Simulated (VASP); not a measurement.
# InSe with AM05: from relaxation to properties

How well does AM05 reproduce what experiment finds for InSe? The cell is relaxed first, and properties follow on it. The steps: full relaxation (AM05), second relaxation, density, ELF and potential (AM05), bands along the symmetry lines (AM05), density of states (AM05), zone-centre phonons (AM05) and bands along the symmetry lines (AM05 + SOC). The start is a computed cell from the Materials Project.

Calculated with VASP 6.6.1; AM05; plane waves and PAW (In_d, Se), in the first sound run; inputs show where later runs differ.

**Measured values to reproduce.**

For InSe, beta polytype, hexagonal (single crystal grown by modified Bridgman-Stockbarger method), “Indium selenide: an insight into electronic band structure and surface excitations” (2017, pmc:5469805) gives, by X-ray diffraction: lattice constant a (a = b) 4.005 ± 0.004 Å; lattice constant c 16.66 ± 0.004 Å.

This is a report of a sequence of runs, with most program output left out.

### Step 1. Set-up

Before any relaxation, the start is as follows. Symmetry: P6_3/mmc, No. 194, hexagonal system. Conventional cell: a = 4.042 Å, b = 4.042 Å, c = 17.428 Å, α = 90.00°, β = 90.00°, γ = 120.00°. Nearest to In lie 3 Se at 2.65 Å and 1 In at 2.80 Å. Se has 3 In at 2.65 Å nearest. Farther neighbours and most contacts between anions are not listed.

### Step 2. Full relaxation (AM05)

The start need not lie at this functional's minimum. ISIF = 3 frees volume, shape and positions, and EDIFFG sets the threshold on forces and stress at which the search stops. AM05 is built from the electron gas and the surface model, and does well on lattice constants.

The input, INCAR:

```
SYSTEM = InSe
PREC = Accurate
ENCUT = 400
EDIFF = 1E-06
NELM = 100
ISMEAR = 0
SIGMA = 0.05
LREAL = .FALSE.
ALGO = Normal
GGA = AM
NBANDS = 47
LORBIT = 11
LWAVE = .FALSE.
LCHARG = .FALSE.
KPAR = 4
IBRION = 2
NSW = 60
ISIF = 3
EDIFFG = -0.01
```

The input, POSCAR:

```
InSe
1.0
    4.0417341675      0.0000000000      0.0000000000
   -2.0208670837      3.5002444644      0.0000000000
    0.0000000000      0.0000000000     17.4284434000
In Se
4 4
Direct
    0.3333333300      0.6666666700      0.3303039600
    0.6666666700      0.3333333300      0.8303039600
    0.6666666700      0.3333333300      0.6696960400
    0.3333333300      0.6666666700      0.1696960400
    0.3333333300      0.6666666700      0.5973247600
    0.6666666700      0.3333333300      0.0973247600
    0.6666666700      0.3333333300      0.4026752400
    0.3333333300      0.6666666700      0.9026752400
```

The input, KPOINTS:

```
Automatic mesh
0
Gamma
6 6 2
0 0 0
```

PAW data sets: In_d and Se (PBE family, release 64).

The run is started by

```bash
> mpirun -np 4 vasp_std
```

Elapsed: 5.5 min, on 4 MPI ranks of Intel Xeon 6975P-C (Granite Rapids), shared host; peak memory 1.4 GiB.

The gap is read on the k-mesh alone, so it is an upper bound where the band edges lie off the mesh. The bonds form layers, held to each other by dispersion, which AM05 lacks, so the spacing between them is unreliable. The PAW data sets were made with PBE, which is usual practice but a small mismatch for other functionals. The run keeps the 24 symmetry operations of its start, so it cannot find a distortion of lower symmetry.

Step by step (22 of 28):

| step | energy less that of the first step (eV) | largest force (eV/Å) | pressure (GPa) | volume (Å³) |
| --- | --- | --- | --- | --- |
| 1 | 0.0000 | 0.0658 | -0.22 | 246.56 |
| 2 | -0.0018 | 0.0576 | 0.07 | 245.08 |
| 4 | -0.0026 | 0.0228 | 0.06 | 245.08 |
| 5 | -0.0029 | 0.0512 | 0.02 | 245.22 |
| 6 | -0.0036 | 0.0542 | 0.00 | 245.37 |
| 7 | -0.0044 | 0.0616 | 0.01 | 245.78 |
| 9 | -0.0054 | 0.0517 | 0.06 | 246.15 |
| 10 | -0.0076 | 0.0363 | 0.18 | 246.82 |
| 11 | -0.0084 | 0.0906 | 0.43 | 248.15 |
| 13 | -0.0091 | 0.0714 | 0.35 | 248.00 |
| 14 | -0.0102 | 0.0616 | 0.30 | 248.71 |
| 15 | -0.0119 | 0.0422 | 0.21 | 250.14 |
| 16 | -0.0137 | 0.0190 | 0.05 | 253.01 |
| 18 | -0.0142 | 0.0110 | -0.02 | 254.15 |
| 19 | -0.0148 | 0.0175 | -0.08 | 255.04 |
| 20 | -0.0146 | 0.0494 | -0.20 | 256.82 |
| 22 | -0.0155 | 0.0343 | -0.05 | 255.56 |
| 23 | -0.0156 | 0.0377 | 0.00 | 255.48 |
| 24 | -0.0155 | 0.0441 | 0.11 | 255.31 |
| 25 | -0.0156 | 0.0400 | 0.03 | 255.43 |
| 27 | -0.0159 | 0.0109 | 0.03 | 255.59 |
| 28 | -0.0159 | 0.0099 | 0.02 | 255.58 |

| conventional cell, symmetrised | before | after | change |
| --- | --- | --- | --- |
| a (Å) | 4.042 | 4.022 | -0.5 % |
| b (Å) | 4.042 | 4.022 | -0.5 % |
| c (Å) | 17.428 | 18.245 | +4.7 % |
| volume (Å³/atom) | 30.82 | 31.95 | +3.7 % |

The atoms that moved most (Å, as changes of fractional coordinates times the final cell):

| atom | dx | dy | dz | length |
| --- | --- | --- | --- | --- |
| Se6 | 0.000 | 0.000 | 0.124 | 0.124 |
| Se7 | 0.000 | 0.000 | -0.124 | 0.124 |
| Se8 | 0.000 | 0.000 | -0.124 | 0.124 |
| Se5 | 0.000 | 0.000 | 0.124 | 0.124 |
| In1 | 0.000 | 0.000 | -0.075 | 0.075 |
| In4 | 0.000 | 0.000 | 0.075 | 0.075 |
| In2 | 0.000 | 0.000 | -0.075 | 0.075 |
| In3 | 0.000 | 0.000 | 0.075 | 0.075 |

Final coordinates:

```xyz
8
Lattice="4.0219 0.0000 0.0000 -2.0109 3.4830 0.0000 0.0000 0.0000 18.2448" Properties=species:S:1:pos:R:3 pbc="T T T"
In    0.0000    2.3220    5.9515
In    2.0109    1.1610   15.0739
In    2.0109    1.1610   12.2934
In    0.0000    2.3220    3.1709
Se    0.0000    2.3220   11.0224
Se    2.0109    1.1610    1.8999
Se    2.0109    1.1610    7.2225
Se    0.0000    2.3220   16.3449
```

This step gave:

| Quantity | Value |
| --- | --- |
| electrons | 76 |
| bands | 47 |
| irreducible k-points | 14 |
| symmetry operations | 24 |
| free energy (TOTEN) | -29.19 eV |
| Fermi energy | 3.160 eV |
| pressure | 0.01705 GPa |
| metallic | no |
| valence top at k | 0, 0, 0 |
| conduction bottom at k | 0, 0, 0 |
| least direct gap at k | 0, 0, 0 |
| SCF cycles over all ionic steps | 195 |
| gap on the k-mesh | 0.8657 eV |
| least direct gap on the k-mesh | 0.8657 eV |

It ends with a largest force of 0.010 eV/Å and a pressure of 0.02 GPa.

### Step 3. Second relaxation

A relaxation keeps the plane waves of the cell it began with, so it is repeated from the new cell, on a basis made for it. The mesh changes with the cell too.

INCAR is that of step 2.

The input, POSCAR:

```
InSe
1.0
    4.0218765533      0.0000000000      0.0000000000
   -2.0109382766      3.4830472660      0.0000000000
    0.0000000000      0.0000000000     18.2448494116
In Se
4 4
Direct
    0.3333333300      0.6666666700      0.3262015598
    0.6666666700      0.3333333300      0.8262015598
    0.6666666700      0.3333333300      0.6737984402
    0.3333333300      0.6666666700      0.1737984402
    0.3333333300      0.6666666700      0.6041352859
    0.6666666700      0.3333333300      0.1041352859
    0.6666666700      0.3333333300      0.3958647141
    0.3333333300      0.6666666700      0.8958647141
```

The input, KPOINTS:

```
Automatic mesh
0
Gamma
7 7 2
0 0 0
```

The run is started by

```bash
> mpirun -np 4 vasp_std
```

It took 5.6 min on 4 MPI ranks; peak memory 1.4 GiB; 22 min of CPU time.

The steps of the relaxation (22 of 30):

| step | energy less that of the first step (eV) | largest force (eV/Å) | pressure (GPa) | volume (Å³) |
| --- | --- | --- | --- | --- |
| 1 | 0.0000 | 0.0095 | 0.04 | 255.58 |
| 2 | -0.0001 | 0.0152 | -0.01 | 255.91 |
| 4 | -0.0001 | 0.0166 | -0.01 | 256.00 |
| 5 | -0.0001 | 0.0186 | -0.02 | 256.12 |
| 7 | -0.0002 | 0.0326 | -0.01 | 256.40 |
| 8 | -0.0003 | 0.0297 | 0.00 | 256.42 |
| 9 | -0.0005 | 0.0220 | 0.01 | 256.50 |
| 11 | -0.0008 | 0.0275 | 0.11 | 256.93 |
| 12 | -0.0008 | 0.0105 | 0.07 | 256.79 |
| 13 | -0.0009 | 0.0137 | 0.07 | 256.94 |
| 15 | -0.0014 | 0.0390 | -0.01 | 258.31 |
| 16 | -0.0014 | 0.0724 | -0.12 | 260.14 |
| 18 | -0.0016 | 0.0532 | -0.06 | 259.33 |
| 19 | -0.0018 | 0.0474 | -0.07 | 259.74 |
| 20 | -0.0023 | 0.0349 | -0.06 | 260.58 |
| 22 | -0.0033 | 0.0347 | -0.05 | 265.56 |
| 23 | -0.0034 | 0.0231 | -0.06 | 264.66 |
| 24 | -0.0033 | 0.0105 | -0.06 | 263.45 |
| 26 | -0.0034 | 0.0187 | -0.06 | 264.38 |
| 27 | -0.0035 | 0.0164 | -0.01 | 264.41 |
| 29 | -0.0036 | 0.0027 | 0.04 | 264.70 |
| 30 | -0.0036 | 0.0087 | 0.02 | 264.81 |

| conventional cell, symmetrised | before | after | change |
| --- | --- | --- | --- |
| a (Å) | 4.022 | 4.021 | -0.0 % |
| b (Å) | 4.022 | 4.021 | -0.0 % |
| c (Å) | 18.245 | 18.911 | +3.6 % |
| volume (Å³/atom) | 31.95 | 33.10 | +3.6 % |

The atoms that moved most (Å, as changes of fractional coordinates times the final cell):

| atom | dx | dy | dz | length |
| --- | --- | --- | --- | --- |
| Se8 | 0.000 | 0.000 | -0.098 | 0.098 |
| Se5 | 0.000 | 0.000 | 0.098 | 0.098 |
| Se7 | 0.000 | 0.000 | -0.098 | 0.098 |
| Se6 | 0.000 | 0.000 | 0.098 | 0.098 |
| In4 | 0.000 | 0.000 | 0.052 | 0.052 |
| In3 | 0.000 | 0.000 | 0.052 | 0.052 |
| In2 | 0.000 | 0.000 | -0.052 | 0.052 |
| In1 | 0.000 | 0.000 | -0.052 | 0.052 |

Final coordinates:

```xyz
8
Lattice="4.0211 0.0000 0.0000 -2.0106 3.4824 0.0000 0.0000 0.0000 18.9106" Properties=species:S:1:pos:R:3 pbc="T T T"
In    0.0000    2.3216    6.1171
In    2.0106    1.1608   15.5724
In    2.0106    1.1608   12.7935
In    0.0000    2.3216    3.3382
Se    0.0000    2.3216   11.5229
Se    2.0106    1.1608    2.0676
Se    2.0106    1.1608    7.3877
Se    0.0000    2.3216   16.8430
```

Numbers from this step:

```
irreducible k-points            : 16
free energy (TOTEN)             : -29.21 eV
Fermi energy                    : 2.701 eV
pressure                        : 0.02410 GPa
SCF cycles over all ionic steps : 196
gap on the k-mesh               : 1.057 eV
least direct gap on the k-mesh  : 1.057 eV
```

It ends with a largest force of 0.009 eV/Å and a pressure of 0.02 GPa.

### Step 4. Density, ELF and potential (AM05)

The relaxed cell gets a fresh self-consistent run, on a basis set for its own volume, to fix the density and to check the remaining stress.

INCAR: that of step 3 with these lines changed.

```diff
@@ -13,7 +13,5 @@
 LWAVE = .FALSE.
-LCHARG = .FALSE.
-KPAR = 4
-IBRION = 2
-NSW = 60
-ISIF = 3
-EDIFFG = -0.01
+LCHARG = .TRUE.
+ISIF = 2
+LELF = .TRUE.
+LVHAR = .TRUE.
```

The input, POSCAR:

```
InSe
1.0
    4.0211402970      0.0000000000      0.0000000000
   -2.0105701484      3.4824096493      0.0000000000
    0.0000000000      0.0000000000     18.9106262096
In Se
4 4
Direct
    0.3333333300      0.6666666700      0.3234735892
    0.6666666700      0.3333333300      0.8234735892
    0.6666666700      0.3333333300      0.6765264108
    0.3333333300      0.6666666700      0.1765264108
    0.3333333300      0.6666666700      0.6093342005
    0.6666666700      0.3333333300      0.1093342005
    0.6666666700      0.3333333300      0.3906657995
    0.3333333300      0.6666666700      0.8906657995
```

KPOINTS is that of step 3.

The run is started by

```bash
> mpirun -np 4 vasp_std
```

The job ended after 25 s (4 MPI ranks; peak memory 0.75 GiB).

This step gave:

- SCF cycles: 14
- bands: 48
- free energy (TOTEN): -29.22 eV
- Fermi energy: 2.718 eV
- pressure: 0.04589 GPa

Valence electrons inside each PAW sphere by angular momentum. Sphere charges, by row:

| atom | s (e) | p (e) | d (e) | tot (e) |
| --- | --- | --- | --- | --- |
| In1 | 0.859 | 0.673 | 9.886 | 11.42 |
| In2 | 0.859 | 0.673 | 9.886 | 11.42 |
| In3 | 0.859 | 0.673 | 9.886 | 11.42 |
| In4 | 0.859 | 0.673 | 9.886 | 11.42 |
| Se5 | 1.47 | 2.336 | 0.022 | 3.828 |
| Se6 | 1.47 | 2.336 | 0.022 | 3.828 |
| Se7 | 1.47 | 2.336 | 0.022 | 3.828 |
| Se8 | 1.47 | 2.336 | 0.022 | 3.828 |

Electrostatic potential energy in the ac plane at fractional y = 0.333, with atoms of In and Se within 0.2 Å of it. With pseudopotentials it is smooth inside the atoms' cores, unlike the true potential.

Ten even steps from '_' (-66 eV) to '@' (5 eV), each cell a mean:
```
@@@@@@@@@@@@@@@@@@@@@@@@@@@@
@@@@@@@@@@@@@@@@@@@@@@@@@@@@
@@@@@@@@@@@@@@@@%%%%%%@@@@@@
@@@@@@@@@@@@##==..__..::**%%
@@@@@@@@@@@@**::______..++%%
@@@@@@@@@@@@@@%%######%%@@@@
@@@@@@@@@@@@%%##++++++**%%@@
@@@@@@@@@@%%**..________++%%
@@@@@@@@@@@@%%++--::--==##%%
@@@@@@@@@@@@@@@@@@@@@@@@@@@@
@@@@@@@@@@@@@@@@@@@@@@@@@@@@
@@@@@@@@@@@@@@@@@@@@@@@@@@@@
@@@@@@@@@@@@@@@@@@@@@@@@@@@@
@@@@@@@@@@@@@@##**++++##%%@@
@@@@@@@@@@@@##----++==::**%%
@@@@@@@@@@@@%%##++++++**%%@@
@@@@%%@@@@@@@@@@@@@@@@@@@@@@
@@@@@@@@@@@@@@@@@@@@@@@@@@@@
@@@@@@@@@@@@@@@@@@@@@@@@@@@@
@@@@%%%%@@@@@@@@@@@@@@@@@@@@
@@@@@@@@@@@@%%**======++%%@@
@@@@@@@@@@@@##----++--::**%%
@@@@@@@@@@@@@@%%######%%@@@@
@@@@@@@@@@@@@@@@@@@@@@@@@@@@
```
Columns run along a (4.0 Å; values clipped at the 3rd and 97th percentile), rows up along c (18.9 Å). Atoms in or near the plane, at fractional coordinates: In at (0.67, 0.82), In at (0.67, 0.68), Se at (0.67, 0.11), Se at (0.67, 0.39).

ELF in the ac plane at fractional y = 0.333, with atoms of In and Se within 0.2 Å of it. It is the smooth field of the valence electrons, not physical close to the nuclei.

Ten even steps from '_' (0.01) to '@' (0.91), each cell a mean:
```
..::::::..__________________
++**####**==..__________..--
**########++--::::::::::::==
==++++++==--::::......::--::
::::....::::--::______..--::
::..____::--================
::..____::--====------====--
::::::::::::--::______..--::
++******++==::::::....::::--
**##%%####++--..........::==
==******++--..__________..::
__......____________________
__________..==++######**==::
==..____--**%%@@@@@@@@@@@@##
++::....==##@@@@##**##%%@@%%
--::::::--++##%%%%%%%%%%##**
::::::::::::----======----::
--======--::..____________..
----------::..__________....
::::::::::::==++++++++++==--
==::..::--**%%%%%%####%%%%##
++::__..==##@@@@%%**##%%@@%%
--..____::++%%@@@@@@@@@@%%##
____________::--==++++==::..
```
Columns run along a (4.0 Å), rows up along c (18.9 Å). Atoms in or near the plane, at fractional coordinates: In at (0.67, 0.82), In at (0.67, 0.68), Se at (0.67, 0.11), Se at (0.67, 0.39).

Valence density in the ac plane at fractional y = 0.333, with atoms of In and Se within 0.2 Å of it. It is the smooth field of the valence electrons, not physical close to the nuclei.

Ten steps, logarithmic in the rise over the least value, from '_' (0.01 × 1e0 e/Å³) to '@' (9.33 × 1e0 e/Å³), each cell a mean:
```
____________________________
............______________..
::::::::::::::::::::::::::::
::::::::::::==**%%%%%%##==--
..........::==**%%@@@@##==--
__________..::--======--::..
..______....::--++**++==--::
..........::==##@@@@@@%%++--
::::::::::::--++######++--::
::::::::::::................
..........__________________
____________________________
______________..........____
..______....----========--::
::......::--====--..--====--
::::::::::::--==========----
..::::::::..................
..........__________________
............________________
::::::::::::::::::::::::::::
::::::::::::--============--
::..__....::======::--====--
__________..::----====--::..
____________________________
```
Columns run along a (4.0 Å), rows up along c (18.9 Å). Atoms in or near the plane, at fractional coordinates: In at (0.67, 0.82), In at (0.67, 0.68), Se at (0.67, 0.11), Se at (0.67, 0.39).

In this run the pressure is 0.05 GPa, small enough to go on.

### Step 5. Bands along the symmetry lines (AM05)

Levels along the symmetry lines show where the bands peak and cross; KPOINTS_OPT computes them in the converged potential.

The input, INCAR:

```
SYSTEM = InSe
PREC = Accurate
ENCUT = 400
EDIFF = 1E-06
NELM = 100
ISMEAR = 0
SIGMA = 0.05
LREAL = .FALSE.
ALGO = Normal
GGA = AM
NBANDS = 59
LORBIT = 11
LWAVE = .FALSE.
LCHARG = .FALSE.
KPAR = 4
```

POSCAR is that of step 4.

KPOINTS is that of step 4.

The input, KPOINTS_OPT:

```
Line mode
12
Line-mode
Reciprocal
  0.00000000   0.00000000   0.00000000 GAMMA
  0.50000000   0.00000000   0.00000000 M

  0.50000000   0.00000000   0.00000000 M
  0.33333333   0.33333333   0.00000000 K

  0.33333333   0.33333333   0.00000000 K
  0.00000000   0.00000000   0.00000000 GAMMA

  0.00000000   0.00000000   0.00000000 GAMMA
  0.00000000   0.00000000   0.50000000 A

  0.00000000   0.00000000   0.50000000 A
  0.50000000   0.00000000   0.50000000 L

  0.50000000   0.00000000   0.50000000 L
  0.33333333   0.33333333   0.50000000 H

  0.33333333   0.33333333   0.50000000 H
  0.00000000   0.00000000   0.50000000 A

  0.50000000   0.00000000   0.50000000 L
  0.50000000   0.00000000   0.00000000 M

  0.33333333   0.33333333   0.00000000 K
  0.33333333   0.33333333   0.50000000 H
```

The run is started by

```bash
> mpirun -np 4 vasp_std
```

It took 2.2 min on 4 MPI ranks; peak memory 1.9 GiB.

Spin-orbit coupling is off here; with elements this heavy it splits and shifts levels by tenths of an eV or more.

Numbers from this step:

* SCF cycles: 15
* bands: 59
* Fermi energy: 2.764 eV
* pressure: 0.04616 GPa
* least gap on mesh and path: 1.055 eV
* least direct gap on mesh and path: 1.057 eV
* valence top at k: 0.03030, 0.03030, 0

The electronic bands at the labelled points (eV, zero at the valence-band top; v1 is the highest filled band, c1 the lowest empty one):

| point | v4 | v3 | v2 | v1 | c1 | c2 | c3 | c4 |
| --- | --- | --- | --- | --- | --- | --- | --- | --- |
| Γ | -0.72 | -0.72 | -0.64 | 0.00 | 1.06 | 1.62 | 2.47 | 2.50 |
| 0.55 of the way | -1.34 | -1.31 | -0.49 | -0.34 | 2.36 | 2.45 | 2.49 | 2.61 |
| M | -1.71 | -1.67 | -1.30 | -1.15 | 1.91 | 1.91 | 2.15 | 2.18 |
| 0.55 of the way | -1.72 | -1.59 | -1.31 | -1.17 | 2.42 | 2.45 | 2.54 | 2.75 |
| K | -1.59 | -1.59 | -1.37 | -1.37 | 2.24 | 2.40 | 2.89 | 2.89 |
| 0.55 of the way | -1.58 | -1.54 | -0.44 | -0.26 | 2.73 | 2.76 | 3.07 | 3.23 |
| Γ | -0.72 | -0.72 | -0.64 | 0.00 | 1.06 | 1.62 | 2.47 | 2.50 |
| 0.45 of the way | -0.73 | -0.73 | -0.57 | -0.10 | 1.15 | 1.56 | 2.47 | 2.50 |
| A | -0.73 | -0.73 | -0.36 | -0.36 | 1.37 | 1.37 | 2.49 | 2.49 |
| 0.45 of the way | -1.19 | -1.19 | -0.30 | -0.30 | 2.44 | 2.44 | 2.80 | 2.80 |
| L | -1.69 | -1.69 | -1.23 | -1.23 | 2.01 | 2.01 | 2.06 | 2.06 |
| 0.45 of the way | -1.67 | -1.67 | -1.23 | -1.23 | 2.39 | 2.39 | 2.54 | 2.54 |
| H | -1.62 | -1.62 | -1.35 | -1.35 | 2.32 | 2.32 | 2.87 | 2.87 |
| 0.55 of the way | -1.56 | -1.56 | -0.34 | -0.34 | 2.73 | 2.73 | 3.16 | 3.16 |
| A | -0.73 | -0.73 | -0.36 | -0.36 | 1.37 | 1.37 | 2.49 | 2.49 |
| jump to L | -1.69 | -1.69 | -1.23 | -1.23 | 2.01 | 2.01 | 2.06 | 2.06 |
| 0.55 of the way | -1.71 | -1.68 | -1.28 | -1.17 | 1.92 | 1.96 | 2.11 | 2.15 |
| M | -1.71 | -1.67 | -1.30 | -1.15 | 1.91 | 1.91 | 2.15 | 2.18 |
| jump to K | -1.59 | -1.59 | -1.37 | -1.37 | 2.24 | 2.40 | 2.89 | 2.89 |
| 0.55 of the way | -1.61 | -1.61 | -1.36 | -1.36 | 2.27 | 2.37 | 2.87 | 2.87 |
| H | -1.62 | -1.62 | -1.35 | -1.35 | 2.32 | 2.32 | 2.87 | 2.87 |

Of the projections kept (In, Se), the largest for each band there; the rest of the weight can lie on other orbitals:

| point | v4 | v3 | v2 | v1 | c1 | c2 | c3 | c4 |
| --- | --- | --- | --- | --- | --- | --- | --- | --- |
| Γ | Se 0.87 | Se 0.87 | Se 0.74 | Se 0.76 | Se 0.52 | Se 0.59 | In 0.71 | In 0.70 |
| M | Se 0.79 | Se 0.79 | In 0.50 | In 0.50 | In 0.63 | Se 0.52 | Se 0.53 | In 0.60 |
| K | Se 0.86 | Se 0.86 | In 0.64 | In 0.64 | In 0.54 | In 0.50 | In 0.61 | In 0.61 |
| Γ | Se 0.87 | Se 0.87 | Se 0.74 | Se 0.76 | Se 0.52 | Se 0.59 | In 0.71 | In 0.70 |
| A | Se 0.86 | Se 0.86 | Se 0.74 | Se 0.74 | Se 0.57 | Se 0.57 | In 0.70 | In 0.70 |
| L | Se 0.79 | Se 0.79 | In 0.50 | In 0.50 | In 0.55 | In 0.55 | In 0.57 | In 0.57 |

The path finds the gap of the mesh within 0.02 eV, so the mesh comes close to both band edges.

(Continued in part 2 of 2.)

[Lines on the potential files, build, host, timing and source positions are cut from VASP's logs without a mark.]

[Logs are printed without paths, hosts, clocks, repeated set-up lines and the standing remarks that a program may print on its own settings, such as how far it seeks lower states.]

[Hosts, paths, dates, database ids (printed as entryN), source tags and the programs' standing remarks are cut or masked in the printed files.]

[A measured line is paired with the nearest computed mode of its activity, which favours agreement.]

[In band tables of VASP the shares of atoms and orbitals are scaled to a sum of 1 inside the atoms' spheres.]
